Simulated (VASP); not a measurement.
# BaZn (Pm-3m) in VASP: single point with PBEsol

Aim: the single point of BaZn with PBEsol.

Program: VASP 6.6.1. These are calculated values, not measurements. Logs are shortened: lines on timing, memory, paths and dates and some standing lists are left out, and cuts for length are marked.

## 1. The cell of the first run

It takes space group Pm-3m (No. 221, cubic). The conventional cell has a = 4.079 Å, b = 4.079 Å, c = 4.079 Å, α = 90.00°, β = 90.00°, γ = 90.00°. Ba (site symmetry m-3m) has 8 Zn at 3.53 Å and 6 Ba at 4.08 Å within 4.6 Å. Within 4.6 Å of Zn (site symmetry m-3m) lie 8 Ba at 3.53 Å and 6 Zn at 4.08 Å.

## 2. Single point, PBEsol

Contents of INCAR:

```
SYSTEM = BaZn
  PREC = Accurate
  ENCUT = 500
  EDIFF = 1E-6
  ISMEAR = -1
  SIGMA = 0.0544
  LREAL = .FALSE.
  LASPH = .TRUE.
  NELM = 120
  ALGO = Normal
  ISIF = 2
  LWAVE = .FALSE.
  LCHARG = .FALSE.
  GGA = PS
  NBANDS = 18
  GGA_COMPAT = .FALSE.
```

Contents of KPOINTS:

```
regular mesh
0
G
  8 8 8
  0 0 0
```

Contents of POSCAR:

```
BaZn
1.0
    4.0785133400      0.0000000000      0.0000000000
    0.0000000000      4.0785133400      0.0000000000
    0.0000000000      0.0000000000      4.0785133400
Ba Zn
1 1
Direct
    0.0000000000      0.0000000000      0.0000000000
    0.5000000000      0.5000000000      0.5000000000
```

Potentials or basis: VASP PAW PBE potentials, release 64 (Ba_sv, Zn).

Command:

```
> cat potpaw_PBE.64/Ba_sv/POTCAR potpaw_PBE.64/Zn/POTCAR > POTCAR
> mpirun -np 1 vasp_std > vasp.out
```

OUTCAR:

```text
SYSTEM = BaZn
   PREC = Accurate
   ENCUT = 500
   EDIFF = 1E-6
   ISMEAR = -1
   LREAL = .FALSE.
   LASPH = .TRUE.
   NELM = 120
   ISIF = 2
   GGA = PS

 ion  position               nearest neighbor table
   1  0.000  0.000  0.000-   2 3.53   2 3.53   2 3.53   2 3.53   2 3.53   2 3.53   2 3.53   2 3.53

   2  0.500  0.500  0.500-   1 3.53   1 3.53   1 3.53   1 3.53   1 3.53   1 3.53   1 3.53   1 3.53

  LATTYP: Found a simple cubic cell.
 ALAT       =     4.0785133400

  Lattice vectors:

 A1 = (   4.0785133400,   0.0000000000,   0.0000000000)
 A2 = (   0.0000000000,   4.0785133400,   0.0000000000)
 A3 = (   0.0000000000,   0.0000000000,   4.0785133400)

Analysis of symmetry for initial positions (statically):
=====================================================================
 Subroutine PRICEL returns:
 Original cell was already a primitive cell.

 Routine SETGRP: Setting up the symmetry group for a
 simple cubic supercell.

 Subroutine GETGRP returns: Found 48 space group operations
 (whereof 48 operations were pure point group operations)
 out of a pool of 48 trial point group operations.

The static configuration has the point symmetry O_h .

Analysis of symmetry for dynamics (positions and initial velocities):
=====================================================================
 Subroutine PRICEL returns:
 Original cell was already a primitive cell.

 Routine SETGRP: Setting up the symmetry group for a
 simple cubic supercell.

 Subroutine GETGRP returns: Found 48 space group operations
 (whereof 48 operations were pure point group operations)
 out of a pool of 48 trial point group operations.

The dynamic configuration has the point symmetry O_h .

 Subroutine INISYM returns: Found 48 space group operations
 (whereof 48 operations are pure point group operations),
 and found     1 'primitive' translations

----------------------------------------------------------------------------------------

                                     Primitive cell

  volume of cell :      67.8431

  direct lattice vectors                    reciprocal lattice vectors
     4.078513340  0.000000000  0.000000000     0.245187380  0.000000000  0.000000000
     0.000000000  4.078513340  0.000000000     0.000000000  0.245187380  0.000000000
     0.000000000  0.000000000  4.078513340     0.000000000  0.000000000  0.245187380

  length of vectors
     4.078513340  4.078513340  4.078513340     0.245187380  0.245187380  0.245187380

  position of ions in fractional coordinates (direct lattice)
     0.000000000  0.000000000  0.000000000
     0.500000000  0.500000000  0.500000000

  ion indices of the primitive-cell ions
   primitive index   ion index
                 1           1
                 2           2

----------------------------------------------------------------------------------------

 KPOINTS: regular mesh

Automatic generation of k-mesh.
 Grid dimensions read from file:
 generate k-points for:    8    8    8

 Generating k-lattice:

  Cartesian coordinates                     Fractional coordinates (reciprocal lattice)
     0.030648422  0.000000000  0.000000000     0.125000000  0.000000000  0.000000000
     0.000000000  0.030648422  0.000000000     0.000000000  0.125000000  0.000000000
     0.000000000  0.000000000  0.030648422     0.000000000  0.000000000  0.125000000

  Length of vectors
     0.030648422  0.030648422  0.030648422

  Shift w.r.t. Gamma in fractional coordinates (k-lattice)
     0.000000000  0.000000000  0.000000000

 Subroutine IBZKPT returns following result:
 ===========================================

 Found     35 irreducible k-points:

 Following reciprocal coordinates:
            Coordinates               Weight
  0.000000  0.000000  0.000000      1.000000
  0.125000  0.000000  0.000000      6.000000
  0.250000  0.000000  0.000000      6.000000
  0.375000  0.000000  0.000000      6.000000
  0.500000  0.000000  0.000000      3.000000
  0.125000  0.125000  0.000000     12.000000
[... 16 lines left out ...]
  0.375000  0.375000  0.125000     24.000000
  0.500000  0.375000  0.125000     24.000000
 [... further k-points ...]
   k-points           NKPTS =     35   k-points in BZ     NKDIM =     35   number of bands    NBANDS=     18
   number of dos      NEDOS =    301   number of ions     NIONS =      2
   total plane-waves  NPLWV =  27000
   dimension x,y,z NGX =    30 NGY =   30 NGZ =   30
   dimension x,y,z NGXF=    60 NGYF=   60 NGZF=   60
   ions per type =               1   1
   NGX,Y,Z   is equivalent  to a cutoff of  12.23, 12.23, 12.23 a.u.
   NGXF,Y,Z  is equivalent  to a cutoff of  24.46, 24.46, 24.46 a.u.
 SYSTEM =  BaZn
   PREC   = accura    normal or accurate (medium, high low for compatibility)
   ISTART =      0    job   : 0-new  1-cont  2-samecut
   ICHARG =      2    charge: 1-file 2-atom 10-const
   ISPIN  =      1    spin polarized calculation?
   LNONCOLLINEAR =      F non collinear calculations
   LSORBIT =      F    spin-orbit coupling
   LASPH  =      T    aspherical Exc in radial PAW
   ENCUT  =  500.0 eV  36.75 Ry    6.06 a.u.   7.44  7.44  7.44*2*pi/ulx,y,z
   NELM   =    120;   NELMIN=  2; NELMDL= -5     # of ELM steps
   EDIFF  = 0.1E-05   stopping-criterion for ELM
   LREAL  =      F    real-space projection
   EDIFFG = 0.1E-04   stopping-criterion for IOM
   NSW    =      0    number of steps for IOM
   IBRION =     -1    ionic relax: 0-MD 1-quasi-New 2-CG
   NFREE  =      0    steps in history (QN), initial steepest desc. (CG)
   ISIF   =      2    stress and relaxation
   ISYM   =      2    0-nonsym 1-usesym 2-fastsym
   POTIM  = 0.5000    time-step for ionic-motion
   TEBEG  =    0.0;   TEEND  =   0.0 temperature during run
   PSTRESS=    0.0 pullay stress
   NELECT =      22.0000    total number of electrons
   NUPDOWN=      -1.0000    fix difference up-down
   EMIN   =  10.00;   EMAX   =-10.00  energy-range for DOS
   EFERMI =   0.00;   METHOD = LEGACY
   ISMEAR =    -1;   SIGMA  =   0.05  broadening in eV -4-tet -1-fermi 0-gaus
   EFERMI_NEDOS =   21; number of points for ismear=-14 and -15
   IALGO  =     38    algorithm
   IMIX   =      4    mixing-type and parameters
     AMIX     =   0.40;   BMIX     =  1.00
     AMIX_MAG =   1.60;   BMIX_MAG =  1.00
  volume/ion in A,a.u.               =      33.92       228.91
  Fermi-wavevector in a.u.,A,eV,Ry     =   1.124727  2.125426 17.211521  1.265011
  Thomas-Fermi vector in A             =   2.261400
   LORBIT       =      0    0 simple, 1 ext, 2 COOP (PROOUT), +10 PAW based schemes
   GGA     = PS    functional components
   LHFCALC =     F    Hartree Fock is set to
   AEXX    =    0.0000 exact exchange contribution
   IVDW    =     0    specifies the selected vdW correction
   LEPSILON=     F    determine dielectric tensor
   LRPA    =     F    only Hartree local field effects (RPA)
 non-spin polarized calculation
  energy-cutoff  :      500.00
  volume of cell :       67.84
 maximum number of plane-waves:      1751
 NGX is ok and might be reduce to    30
   NGX = 15   NGY = 15   NGZ = 15

 number of electron      21.9999997 magnetization

 Free energy of the ion-electron system (eV)
  ---------------------------------------------------
  ext. energy  EPLUGINS =         0.00000000
  ---------------------------------------------------
  free energy    TOTEN  =        -3.95703306 eV

  energy without entropy =       -3.93868061  energy(sigma->0) =       -3.94785684

 E-fermi :   1.9981     XC(G=0):  -9.0104

 val. band max:        1.9446491563   @ k =   0.2500   0.0000   0.0000
 cond. band min:       2.0042620524   @ k =   0.2500   0.1250   0.0000
 fundamental gap:      0.0596128961
 Fermi energy:         1.9981306267

 k-point     1 :       0.0000    0.0000    0.0000
  band No.  band energies     occupation
      1     -26.2278      2.00000
      2     -11.1854      2.00000
      3     -11.1854      2.00000
      4     -11.1854      2.00000
      5      -4.9597      2.00000
      6      -4.9597      2.00000
[... 10 lines left out ...]
     17       6.9947      0.00000
     18       6.9947      0.00000

 k-point     2 :       0.1250    0.0000    0.0000
  band No.  band energies     occupation
      1     -26.2213      2.00000
      2     -11.2895      2.00000
      3     -11.1769      2.00000
      4     -11.1769      2.00000
      5      -4.9571      2.00000
      6      -4.9463      2.00000
[... 10 lines left out ...]
     17       7.6575      0.00000
     18       7.6575      0.00000

 k-point     3 :       0.2500    0.0000    0.0000
  band No.  band energies     occupation
      1     -26.2055      2.00000
      2     -11.5270      2.00000
      3     -11.1565      2.00000
      4     -11.1565      2.00000
      5      -4.9507      2.00000
      6      -4.9148      2.00000
[... 10 lines left out ...]
     17       8.6533      0.00000
     18       8.6533      0.00000

 k-point     4 :       0.3750    0.0000    0.0000
  band No.  band energies     occupation
      1     -26.1895      2.00000
      2     -11.7476      2.00000
      3     -11.1358      2.00000
      4     -11.1358      2.00000
      5      -4.9443      2.00000
      6      -4.8916      2.00000
[... 10 lines left out ...]
     17       8.3414      0.00000
     18       9.7255      0.00000

 k-point     5 :       0.5000    0.0000    0.0000
  band No.  band energies     occupation
      1     -26.1829      2.00000
      2     -11.8348      2.00000
      3     -11.1272      2.00000
      4     -11.1272      2.00000
      5      -4.9417      2.00000
      6      -4.8910      2.00000
[... 10 lines left out ...]
     17       8.2750      0.00000
     18       9.5372      0.00000

 k-point     6 :       0.1250    0.1250    0.0000
  band No.  band energies     occupation
      1     -26.2148      2.00000
      2     -11.2913      2.00000
      3     -11.2670      2.00000
      4     -11.1684      2.00000
      5      -4.9498      2.00000
      6      -4.9388      2.00000
[... 10 lines left out ...]
     17       7.2350      0.00000
     18       8.3526      0.00000

 k-point     7 :       0.2500    0.1250    0.0000
  band No.  band energies     occupation
      1     -26.1991      2.00000
      2     -11.5137      2.00000
      3     -11.2530      2.00000
      4     -11.1477      2.00000
      5      -4.9430      2.00000
      6      -4.9105      2.00000
[... 10 lines left out ...]
     17       7.7167      0.00000
     18       9.2018      0.00000

 k-point     8 :       0.3750    0.1250    0.0000
  band No.  band energies     occupation
      1     -26.1833      2.00000
      2     -11.7304      2.00000
      3     -11.2284      2.00000
      4     -11.1267      2.00000
      5      -4.9379      2.00000
      6      -4.9010      2.00000
[... 10 lines left out ...]
     17       8.4809      0.00000
     18       8.8985      0.00000
[... 229 lines left out ...]
     17       8.3084      0.00000
     18       9.0316      0.00000

 k-point    20 :       0.2500    0.2500    0.1250
  band No.  band energies     occupation
      1     -26.1774      2.00000
      2     -11.4864      2.00000
      3     -11.4450      2.00000
      4     -11.2186      2.00000
      5      -4.9216      2.00000
      6      -4.9117      2.00000
[... 10 lines left out ...]
     17       7.6150      0.00000
     18       9.0637      0.00000

 k-point    21 :       0.3750    0.2500    0.1250
  band No.  band energies     occupation
      1     -26.1619      2.00000
      2     -11.6736      2.00000
      3     -11.4306      2.00000
      4     -11.1945      2.00000
      5      -4.9263      2.00000
      6      -4.9173      2.00000
[... 10 lines left out ...]
     17       7.8472      0.00000
     18       9.0821      0.00000

 k-point    22 :       0.5000    0.2500    0.1250
  band No.  band energies     occupation
      1     -26.1554      2.00000
      2     -11.7551      2.00000
      3     -11.4170      2.00000
      4     -11.1844      2.00000
      5      -4.9318      2.00000
      6      -4.9166      2.00000
[... 10 lines left out ...]
     17       8.2830      0.00000
     18       9.8541      0.00000

 k-point    23 :       0.3750    0.3750    0.1250
  band No.  band energies     occupation
      1     -26.1467      2.00000
      2     -11.6407      2.00000
      3     -11.6216      2.00000
      4     -11.1705      2.00000
      5      -4.9369      2.00000
      6      -4.9177      2.00000
[... 10 lines left out ...]
     17       8.0022      0.00000
     18       8.8108      0.00000

 k-point    24 :       0.5000    0.3750    0.1250
  band No.  band energies     occupation
      1     -26.1403      2.00000
      2     -11.7108      2.00000
      3     -11.6137      2.00000
      4     -11.1605      2.00000
      5      -4.9415      2.00000
      6      -4.9189      2.00000
[... 10 lines left out ...]
     17       8.2945      0.00000
     18       9.2532      0.00000

 [... further k-points ...]

------------------------ aborting loop because EDIFF is reached ----------------------------------------

  FORCE on cell =-STRESS in cart. coord.  units (eV):
  Direction    XX          YY          ZZ          XY          YZ          ZX
  --------------------------------------------------------------------------------------
  -------------------------------------------------------------------------------------
  Total       -0.4746796     -0.4746796     -0.4746796      0.0000000      0.0000000      0.0000000
  in kB      -11.2099962    -11.2099962    -11.2099962      0.0000000      0.0000000      0.0000000
  external PRESSURE =     -11.2099962 kB  Pullay stress =       0.0000000 kB

 VOLUME and BASIS-vectors are now :
 -----------------------------------------------------------------------------
  energy-cutoff  :      500.00
  volume of cell :       67.84
      direct lattice vectors                 reciprocal lattice vectors
     4.078513340  0.000000000  0.000000000     0.245187380  0.000000000  0.000000000
     0.000000000  4.078513340  0.000000000     0.000000000  0.245187380  0.000000000
     0.000000000  0.000000000  4.078513340     0.000000000  0.000000000  0.245187380

 POSITION                                       TOTAL-FORCE (eV/Angst)
 -----------------------------------------------------------------------------------
      0.00000      0.00000      0.00000         0.000000      0.000000      0.000000
      2.03926      2.03926      2.03926         0.000000      0.000000      0.000000
 -----------------------------------------------------------------------------------
    total drift:                                0.000000      0.000000      0.000000

  FREE ENERGIE OF THE ION-ELECTRON SYSTEM (eV)
  ---------------------------------------------------
  free  energy   TOTEN  =        -3.9570330561 eV

  energy  without entropy=       -3.9386806140  energy(sigma->0) =       -3.94785684
```

It took 51 s on 1 thread of Intel Xeon 8481C, shared host; peak memory 0.19 GiB.

What came out:

- Free energy: -3.9570 eV
- Pressure: -1.1 GPa
- Band gap on the k mesh: zero (bands 11 and 12 overlap by 2.01 eV)

Caveat: the PAW data sets were made with another functional, which shifts forces and pressure a little; spin-orbit coupling is left out, which moves the levels of the heavy elements.

The gap in the log of VASP goes by the Fermi energy; the results here count the filled bands.